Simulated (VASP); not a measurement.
## Absorption of Li3BrO from time-dependent hybrids

Wanted: excitation energies of Li3BrO by functional. The cell has space group Pm-3m, a computed entry that need not be the common form of this compound. The start is a computed cell from the Materials Project.

Main program and level: VASP 6.6.1; LDA; plane waves and PAW (Br, O, Li_sv), in the first sound run; inputs show where later runs differ.

Most raw output is cut from this account.

## 1. Starting point

It takes space group Pm-3m (No. 221, cubic). The conventional cell has a = 3.949 Å, b = 3.949 Å, c = 3.949 Å, α = 90.00°, β = 90.00°, γ = 90.00°. Nearest to Br lie 12 Li at 2.79 Å. O has 6 Li at 1.97 Å nearest. Li has 2 O at 1.97 Å and 4 Br at 2.79 Å and 8 Li at 2.79 Å nearest. Farther neighbours and most contacts between anions are not listed.

## 2. Relaxation

The atoms are relaxed first inside the given cell, which is kept (ISIF = 2), since band edges depend on the positions.

INCAR

```
SYSTEM = Li3BrO
PREC = Accurate
ENCUT = 650
EDIFF = 1E-06
NELM = 100
ISMEAR = 0
SIGMA = 0.05
LREAL = .FALSE.
ALGO = Normal
GGA = CA
NBANDS = 17
LWAVE = .FALSE.
LCHARG = .FALSE.
KPAR = 4
IBRION = 2
NSW = 60
ISIF = 2
EDIFFG = -0.01
```

POSCAR

```
Li3BrO
1.0
    3.9486430000      0.0000000000      0.0000000000
    0.0000000000      3.9486430000      0.0000000000
    0.0000000000      0.0000000000      3.9486430000
Br O Li
1 1 3
Direct
    0.5000000000      0.5000000000      0.5000000000
    0.0000000000      0.0000000000      0.0000000000
    0.5000000000      0.0000000000      0.0000000000
    0.0000000000      0.0000000000      0.5000000000
    0.0000000000      0.5000000000      0.0000000000
```

KPOINTS

```
Automatic mesh
0
Gamma
5 5 5
0 0 0
```

The projector-augmented-wave data sets are Br, O and Li_sv (PBE family, release 64).

Command:

```console
> mpirun -np 4 vasp_std
```

It took 4.6 s on 4 MPI ranks of Intel Xeon 6975P-C (Granite Rapids), shared host; peak memory 0.65 GiB; 13 s of CPU time.

The PAW data sets were made with PBE, though LDA sets exist; this is a small mismatch. The run keeps the 48 symmetry operations of its start, so it cannot find a distortion of lower symmetry.

The forces vanish from the start, and no atom moves.

This step gave:

```
free energy (TOTEN) : -23.00 eV
Fermi energy        : 2.013 eV
pressure            : -3.268 GPa
```

The forces stay under 1e-4 eV/Å.

## 3. Ground state at LDA

Many-body steps start from the orbitals of a self-consistent run, here LDA. A small SIGMA keeps every occupation at zero or full.

INCAR

```
SYSTEM = Li3BrO
PREC = Accurate
ENCUT = 530
EDIFF = 1E-08
NELM = 100
ISMEAR = 0
SIGMA = 0.01
LREAL = .FALSE.
ALGO = Normal
GGA = CA
NBANDS = 17
LORBIT = 11
LWAVE = .TRUE.
LCHARG = .FALSE.
KPAR = 4
```

POSCAR is that of step 2.

KPOINTS

```
Automatic mesh
0
Gamma
4 4 4
0 0 0
```

Command:

```console
> mpirun -np 4 vasp_std
```

Run time: 3.6 s. Hardware: 4 MPI ranks; peak memory 0.56 GiB.

The gap is read on the k-mesh alone, so it is an upper bound where the band edges lie off the mesh.

A gap read on the k-mesh alone can miss the band edges.

This step gave:

| Property | Result |
| --- | --- |
| Fermi energy | 1.84 eV |
| pressure | -3.081 GPa |
| gap on the k-mesh | 4.235 eV |
| least direct gap on the k-mesh | 4.235 eV |

## 4. Empty bands, functional LDA

ALGO = Exact diagonalises the converged Hamiltonian in one step, and LOPTICS writes the k-derivatives of the orbitals (WAVEDER), which give the transition dipoles.

INCAR

```
SYSTEM = Li3BrO
PREC = Accurate
ENCUT = 530
ISMEAR = 0
SIGMA = 0.01
LREAL = .FALSE.
GGA = CA
NBANDS = 28
ALGO = Exact
NELM = 1
LWAVE = .TRUE.
LCHARG = .FALSE.
LOPTICS = .TRUE.
NEDOS = 1000
CSHIFT = 0.1
```

POSCAR is that of step 3.

KPOINTS is that of step 3.

Command:

```console
> mpirun -np 4 vasp_std
```

The job ended after 22 s (4 MPI ranks; peak memory 1.1 GiB; 67 s of CPU time).

WAVECAR now holds 28 bands for 22 electrons. Its independent-particle dielectric tensor has xx, yy, zz = 3.9, 3.9, 3.9 on this mesh, which isn't tested for convergence in mesh or bands and lacks local fields.

## 5. Casida equation on LDA

This step: time-dependent LDA, Casida form; plane waves and PAW (Br, O, Li_sv) (VASP 6.6.1).

The Casida equation, in the Tamm-Dancoff approximation (ANTIRES = 0), couples the pairs by a local exchange-correlation kernel; a semilocal kernel is short-ranged.

INCAR

```
SYSTEM = Li3BrO
PREC = Accurate
ENCUT = 530
ISMEAR = 0
SIGMA = 0.01
LREAL = .FALSE.
GGA = CA
NBANDS = 28
ALGO = TDHF
NBANDSO = 6
NBANDSV = 6
OMEGAMAX = 25
NEDOS = 1000
CSHIFT = 0.1
PRECFOCK = Fast
LWAVE = .FALSE.
LCHARG = .FALSE.
ANTIRES = 0
LFXC = .TRUE.
LADDER = .FALSE.
```

POSCAR is that of step 4.

KPOINTS is that of step 4.

Command:

```console
> mpirun -np 4 vasp_std
```

Run time: 5.8 s. Hardware: 4 MPI ranks; peak memory 0.88 GiB.

This step gave:

| Item | Value |
| --- | --- |
| lowest excitation | 4.235 eV |

The imaginary dielectric function, xx has structure finer than the step of the table below, so its rows give means over 1 eV, whole bins alone (the curve runs from 0 to 25 eV). Peaks (eV: height): 5.4: 4.28, 6.1: 7.62, 6.9: 11.1, 8.0: 6.47, 8.5: 5.26, 13.3: 14.6.

From 6 filled and 6 empty bands alone, without any pair above OMEGAMAX = 25 eV, so strength is missing wherever others contribute; lines are broadened by CSHIFT, which also makes the tail under the first line. The imaginary dielectric function, xx by photon energy; means over each step:

photon energy (eV), imaginary dielectric function, xx and a bar:
```
        1        0.0 
        2        0.0 
        3        0.1 
        4        0.5 ##
        5        1.5 #######
        6        4.0 ###################
        7        6.3 ##############################
        8        5.0 ########################
        9        3.1 ##############
       10        1.9 #########
       11        2.1 ##########
       12        1.0 #####
       13        5.4 ##########################
       14        0.9 ####
       15        0.1 #
       16        0.0 
       17        0.0 
       18        0.0 
       19        0.0 
       20        0.0 
       21        0.0 
       22        0.0 
       23        0.0 
       24        0.0
```

The lowest excitation lies at 4.235 eV, +0 meV against the direct gap of these orbitals. It is dark; the first state with over 2 % of the strongest strength among the lowest 40 lies at 4.240 eV. No second mesh in this session tests these energies, peaks and heights.

## 6. Dielectric constant

This step: LDA; plane waves and PAW (Br, O, Li_sv) (VASP 6.6.1).

Perturbation theory (LEPSILON) gives the dielectric tensor with local fields, and the Born charges. The dielectric constant will set the share of exact exchange; it needs a finer mesh and uses the standard data sets.

INCAR

```
SYSTEM = Li3BrO
PREC = Accurate
ENCUT = 650
EDIFF = 1E-08
NELM = 100
ISMEAR = 0
SIGMA = 0.01
LREAL = .FALSE.
ALGO = Normal
GGA = CA
NBANDS = 17
LWAVE = .FALSE.
LCHARG = .FALSE.
KPAR = 4
LEPSILON = .TRUE.
```

POSCAR is that of step 5.

KPOINTS

```
Automatic mesh
0
Gamma
8 8 8
0 0 0
```

Command:

```console
> mpirun -np 4 vasp_std
```

It took 3 min on 4 MPI ranks; peak memory 1.8 GiB.

Energies printed during the response cycles are not total energies of the cell.

This step gave:

```
Fermi energy                   : 1.840 eV
pressure                       : -3.265 GPa
gap on the k-mesh              : 4.236 eV
least direct gap on the k-mesh : 4.236 eV
```

Electronic dielectric tensor with local fields:

```
3.70 0.00 0.00
0.00 3.70 0.00
0.00 0.00 3.70
```

Born effective charge (e), principal values of the symmetric part by kind of site:

| atom | atoms with these values | low | middle | high | mean |
| --- | --- | --- | --- | --- | --- |
| Br1 | 1 | -1.22 | -1.22 | -1.22 | -1.22 |
| O2 | 1 | -2.19 | -2.19 | -2.19 | -2.19 |
| Li3 | 3 | 0.99 | 1.21 | 1.21 | 1.14 |

In full for O2:

```
-2.19  0.00  0.00
 0.00 -2.19  0.00
 0.00  0.00 -2.19
```

The mean electronic (clamped-ion) dielectric constant is 3.70.

## 7. Orbitals for ground state at PBE-EpsX

A hybrid converges faster from good orbitals, so a cheap LDA run writes WAVECAR first.

INCAR

```
SYSTEM = Li3BrO
PREC = Accurate
ENCUT = 530
EDIFF = 1E-05
NELM = 100
ISMEAR = 0
SIGMA = 0.01
LREAL = .FALSE.
ALGO = Normal
GGA = CA
NBANDS = 17
LORBIT = 11
LWAVE = .TRUE.
LCHARG = .FALSE.
KPAR = 4
```

POSCAR is that of step 6.

KPOINTS

```
Automatic mesh
0
Gamma
4 4 4
0 0 0
```

Command:

```console
> mpirun -np 4 vasp_std
```

It took 3.2 s on 4 MPI ranks; peak memory 0.56 GiB.

Numbers from this step:

| Property | Result |
| --- | --- |
| pressure | -3.070 GPa |
| gap on the k-mesh | 4.235 eV |
| least direct gap on the k-mesh | 4.235 eV |

The run ends at a pressure of -3.07 GPa.

## 8. Ground state at PBE-EpsX

This step: PBE-EpsX; plane waves and PAW (Br, O, Li_sv) (VASP 6.6.1).

The orbitals come from a self-consistent PBE-EpsX run. A small SIGMA keeps every occupation at zero or full. PBE-EpsX is PBE with a share of exact exchange equal to one over the dielectric constant found above.

INCAR

```
SYSTEM = Li3BrO
PREC = Accurate
ENCUT = 530
EDIFF = 1E-08
NELM = 100
ISMEAR = 0
SIGMA = 0.01
LREAL = .FALSE.
ALGO = Normal
LHFCALC = .TRUE.
AEXX = 0.27
GGA = PE
LASPH = .TRUE.
NBANDS = 17
PRECFOCK = Fast
LORBIT = 11
LWAVE = .TRUE.
LCHARG = .FALSE.
KPAR = 4
```

POSCAR is that of step 7.

KPOINTS is that of step 7.

The run starts from files that an earlier step left in the folder.

Command:

```console
> mpirun -np 4 vasp_std
```

Run time: 46 s. Hardware: 4 MPI ranks; peak memory 0.72 GiB.

This step gave:

| Item | Value |
| --- | --- |
| free energy (TOTEN) | -25.97 eV |
| Fermi energy | 0.6104 eV |
| gap on the k-mesh | 6.794 eV |
| least direct gap on the k-mesh | 6.794 eV |

## 9. Empty bands, functional PBE-EpsX, ε 3.7002

INCAR

```
SYSTEM = Li3BrO
PREC = Accurate
ENCUT = 530
ISMEAR = 0
SIGMA = 0.01
LREAL = .FALSE.
LHFCALC = .TRUE.
AEXX = 0.27
GGA = PE
LASPH = .TRUE.
NBANDS = 28
PRECFOCK = Fast
ALGO = Exact
NELM = 1
LWAVE = .TRUE.
LCHARG = .FALSE.
LOPTICS = .TRUE.
NEDOS = 1000
CSHIFT = 0.1
```

POSCAR is that of step 8.

KPOINTS is that of step 8.

The run starts from files that an earlier step left in the folder.

Command:

```console
> mpirun -np 4 vasp_std
```

Elapsed: 4.4 min, on 4 MPI ranks; peak memory 1.6 GiB; 14 min of CPU time.

## 10. Casida equation on PBE-EpsX

This step: time-dependent PBE-EpsX, Casida form; plane waves and PAW (Br, O, Li_sv) (VASP 6.6.1).

The Casida equation, in the Tamm-Dancoff approximation (ANTIRES = 0), couples the pairs by a local exchange-correlation kernel and by exact exchange, which attracts electron and hole.

INCAR

```
SYSTEM = Li3BrO
PREC = Accurate
ENCUT = 530
ISMEAR = 0
SIGMA = 0.01
LREAL = .FALSE.
LHFCALC = .TRUE.
AEXX = 0.27
GGA = PE
LASPH = .TRUE.
NBANDS = 28
PRECFOCK = Fast
ALGO = TDHF
NBANDSO = 6
NBANDSV = 6
OMEGAMAX = 25
NEDOS = 1000
CSHIFT = 0.1
LWAVE = .FALSE.
LCHARG = .FALSE.
ANTIRES = 0
LFXC = .TRUE.
LADDER = .TRUE.
```

POSCAR is that of step 9.

KPOINTS is that of step 9.

The run starts from files that an earlier step left in the folder.

Command:

```console
> mpirun -np 4 vasp_std
```

Wall time 10 s (4 MPI ranks); peak memory 0.9 GiB.

Numbers from this step:

| Quantity | Value |
| --- | --- |
| lowest excitation | 6.069 eV |
| direct gap less the lowest excitation | 0.7249 eV |

The imaginary dielectric function, xx has structure finer than the step of the table below, so its rows give means over 1 eV, whole bins alone (the curve runs from 0 to 25 eV). Peaks (eV: height): 6.7: 4.17, 7.1: 6.08, 7.6: 12.6, 8.4: 10.4, 9.8: 3.60, 12.3: 2.90, 14.5: 6.83.

From 6 filled and 6 empty bands alone, without any pair above OMEGAMAX = 25 eV, so strength is missing wherever others contribute; lines are broadened by CSHIFT, which also makes the tail under the first line. Imaginary dielectric function, xx against photon energy; means over each step:

```csv
photon energy (eV),"imaginary dielectric function, xx"
1,0.00516
2,0.0114
3,0.0208
4,0.0384
5,0.0908
6,0.855
7,3.44
8,6.15
9,3.63
10,2.54
11,1.84
12,1.74
13,1.61
14,3.28
15,1.13
16,0.118
17,0.145
18,0.0236
19,0.0149
20,0.0106
21,0.00807
22,0.00635
23,0.00514
24,0.00426
```

Some of the lowest 40 states alone, with states under 2.5 meV apart joined, scaled to the strongest line shown. Exciton lines, with heights relative to the strongest:

| position (eV) | lines merged | oscillator strength |
| --- | --- | --- |
| 6.069 | 3 | 0.0 |
| 6.075 | 3 | 33 |
| 6.663 | 3 | 63 |
| 7.089 | 3 | 100 |
| 7.097 | 5 | 0.0 |
| 7.129 | 1 | 0.0 |
| 7.161 | 3 | 0.0 |
| 7.197 | 2 | 0.0 |
| 7.215 | 1 | 0.0 |
| 7.218 | 2 | 0.0 |
| 7.256 | 3 | 6.1 |
| 7.271 | 3 | 0.0 |
| 7.281 | 1 | 0.0 |
| 7.294 | 2 | 0.0 |
| 7.301 | 1 | 0.0 |
| 7.448 | 3 | 0.0 |

The lowest excitation lies at 6.069 eV, -725 meV against the direct gap of these orbitals. It is dark; the first state with over 2 % of the strongest strength among the lowest 40 lies at 6.075 eV. No second mesh in this session tests these energies, peaks and heights, and most of the distance from the gap can be the mesh's own exchange term.

## 11. Ground state at PBE0

This step: PBE0; plane waves and PAW (Br, O, Li_sv) (VASP 6.6.1).

The orbitals come from a self-consistent PBE0 run. EDIFF is tight for accurate orbitals, and a narrow smearing avoids fractional occupations.

INCAR

```
SYSTEM = Li3BrO
PREC = Accurate
ENCUT = 530
EDIFF = 1E-08
NELM = 100
ISMEAR = 0
SIGMA = 0.01
LREAL = .FALSE.
ALGO = Normal
LHFCALC = .TRUE.
AEXX = 0.25
GGA = PE
LASPH = .TRUE.
NBANDS = 17
PRECFOCK = Fast
LORBIT = 11
LWAVE = .TRUE.
LCHARG = .FALSE.
KPAR = 4
```

POSCAR is that of step 10.

KPOINTS is that of step 10.

Command:

```console
> mpirun -np 4 vasp_std
```

Elapsed: 45 s, on 4 MPI ranks; peak memory 0.68 GiB.

Numbers from this step:

```
free energy (TOTEN)            : -25.59 eV
Fermi energy                   : 0.6724 eV
gap on the k-mesh              : 6.615 eV
least direct gap on the k-mesh : 6.615 eV
```

## 12. Empty bands, functional PBE0

INCAR

```
SYSTEM = Li3BrO
PREC = Accurate
ENCUT = 530
ISMEAR = 0
SIGMA = 0.01
LREAL = .FALSE.
LHFCALC = .TRUE.
AEXX = 0.25
GGA = PE
LASPH = .TRUE.
NBANDS = 28
PRECFOCK = Fast
ALGO = Exact
NELM = 1
LWAVE = .TRUE.
LCHARG = .FALSE.
LOPTICS = .TRUE.
NEDOS = 1000
CSHIFT = 0.1
```

POSCAR is that of step 11.

KPOINTS is that of step 11.

The run starts from files that an earlier step left in the folder.

Command:

```console
> mpirun -np 4 vasp_std
```

Wall time 4.4 min (4 MPI ranks); peak memory 1.6 GiB; 14 min of CPU time.

## 13. Casida equation on PBE0

This step: time-dependent PBE0, Casida form; plane waves and PAW (Br, O, Li_sv) (VASP 6.6.1).

INCAR

```
SYSTEM = Li3BrO
PREC = Accurate
ENCUT = 530
ISMEAR = 0
SIGMA = 0.01
LREAL = .FALSE.
LHFCALC = .TRUE.
AEXX = 0.25
GGA = PE
LASPH = .TRUE.
NBANDS = 28
PRECFOCK = Fast
ALGO = TDHF
NBANDSO = 6
NBANDSV = 6
OMEGAMAX = 25
NEDOS = 1000
CSHIFT = 0.1
LWAVE = .FALSE.
LCHARG = .FALSE.
ANTIRES = 0
LFXC = .TRUE.
LADDER = .TRUE.
```

POSCAR is that of step 12.

KPOINTS is that of step 12.

The WAVECAR or CHGCAR of an earlier step is read.

Command:

```console
> mpirun -np 4 vasp_std
```

Elapsed: 6.4 s, on 4 MPI ranks; peak memory 0.87 GiB; 19 s of CPU time.

This step gave:

* lowest excitation: 5.946 eV
* direct gap less the lowest excitation: 0.6687 eV

The imaginary dielectric function, xx has structure finer than the step of the table below, so its rows give means over 1 eV, whole bins alone (the curve runs from 0 to 25 eV). Peaks (eV: height): 6.6: 3.83, 7.0: 6.00, 7.6: 11.9, 8.3: 10.2, 8.5: 8.19, 9.7: 3.62, 14.4: 8.34.

From 6 filled and 6 empty bands alone, without any pair above OMEGAMAX = 25 eV, so strength is missing wherever others contribute; lines are broadened by CSHIFT, which also makes the tail under the first line. Imaginary dielectric function, xx against photon energy; means over each step:

photon energy (eV), imaginary dielectric function, xx and a bar:
```
        1        0.0 
        2        0.0 
        3        0.0 
        4        0.0 
        5        0.1 
        6        1.0 #####
        7        3.8 ###################
        8        6.1 ##############################
        9        3.2 ################
       10        2.6 #############
       11        1.9 #########
       12        1.6 ########
       13        1.6 ########
       14        3.8 ##################
       15        0.7 ###
       16        0.1 #
       17        0.1 #
       18        0.0 
       19        0.0 
       20        0.0 
       21        0.0 
       22        0.0 
       23        0.0 
       24        0.0
```

Some of the lowest 40 states alone, with states under 2.5 meV apart joined, scaled to the strongest line shown. Lines of the exciton spectrum (strongest = 100):

```csv
position (eV),lines merged,oscillator strength
5.946,3,0.0
5.953,3,32
6.544,3,58
6.974,3,100
6.980,5,0.0
7.008,1,0.0
7.039,3,0.0
7.071,2,0.0
7.086,3,0.0
7.125,3,5.9
7.139,3,0.0
7.153,1,0.0
7.159,2,0.0
7.166,1,0.0
7.322,3,0.0
```

The lowest excitation lies at 5.946 eV, -669 meV against the direct gap of these orbitals. It is dark; the first state with over 2 % of the strongest strength among the lowest 40 lies at 5.953 eV. No second mesh in this session tests these energies, peaks and heights, and most of the distance from the gap can be the mesh's own exchange term.

## 14. Summary

This step: time-dependent LDA, PBE-EpsX, PBE0; plane waves and PAW (VASP 6.6.1).

This step runs nothing: it gathers the runs above.

Cost is wall time times ranks on a shared host, for this step alone, without the steps before it. Excitations by level:

| level | first excitation (eV) | cost (core minutes) |
| --- | --- | --- |
| Casida equation on LDA | 4.235 | 0.39 |
| Casida equation on PBE-EpsX | 6.069 | 0.67 |
| Casida equation on PBE0 | 5.946 | 0.43 |

## 15. What came out

```yaml
casida_equation_on_lda: lowest vertical excitation 4.235 eV; direct gap 4.235 eV
casida_equation_on_pbe_epsx: lowest vertical excitation 6.069 eV; direct gap 6.794 eV
casida_equation_on_pbe0: lowest vertical excitation 5.946 eV; direct gap 6.615 eV
```

What this shows: Time-dependent PBE-EpsX puts the lowest vertical singlet excitation at 6.069 eV, 0.72 eV below the direct gap of 6.794 eV; the states within 10 meV of it carry 33 % of the strength of the strongest such group among the lowest 40 states. Time-dependent PBE0 puts the lowest vertical singlet excitation at 5.946 eV, 0.67 eV below the direct gap of 6.615 eV; the states within 10 meV of it carry 32 % of the strength of the strongest such group among the lowest 40 states. The LDA kernel binds nothing: its lowest excitation, 4.235 eV, sits at the direct gap of 4.235 eV. For the hybrids, on a mesh this coarse most of the distance from the gap can come from the q = 0 term of the exact exchange, which falls with the number of k points, so it doesn't show which functional binds an exciton. These are vertical excitations; an indirect gap can lie lower. The spectra were run on one mesh, so the distance from the gap isn't shown to be converged; coarse meshes tend to overstate it. Direct gaps by functional: 4.235 eV at LDA, 6.794 eV at PBE-EpsX and 6.615 eV at PBE0. Exact exchange widens them. Unscreened exchange converges slowly with the mesh, in the gaps as in the binding, and the two errors partly cancel in the excitation energy. Only the bands set by NBANDSO and NBANDSV form pairs, and any pair above OMEGAMAX = 25 eV is dropped, so the spectrum is that of this window; the window can cut degenerate bands. Spin-orbit coupling is left out; with Br in the cell it can split or shift band edges, by an amount that depends on which atoms form them and isn't tested here. The given cell is kept, although it stands at -3.1 GPa at LDA and ENCUT = 530 eV, which holds the mismatch of the given cell with this functional and any basis-set error; the relaxation of the atoms, at LDA and ENCUT = 650 eV, gave -3.3 GPa. Not tabulated here, as repeats of values shown or as unfit to read for their mesh, reference level or band range: gaps (empty bands, relaxation); eps2 curves (empty bands); eps1 curves and static values (Casida equation, empty bands); line lists of runs without attraction (Casida equation).

[Lines on the potential files, build, host, timing and source positions are cut from VASP's logs without a mark.]

[Logs are printed without paths, hosts, clocks, repeated set-up lines and the standing remarks that a program may print on its own settings, such as how far it seeks lower states.]

[Hosts, paths, dates, database ids (printed as entryN), source tags and the programs' standing remarks are cut or masked in the printed files.]

[Pressures printed for these runs are not shown converged in the cutoff: they can be off by several GPa and have the wrong sign.]

[In band tables of VASP the shares of atoms and orbitals are scaled to a sum of 1 inside the atoms' spheres.]
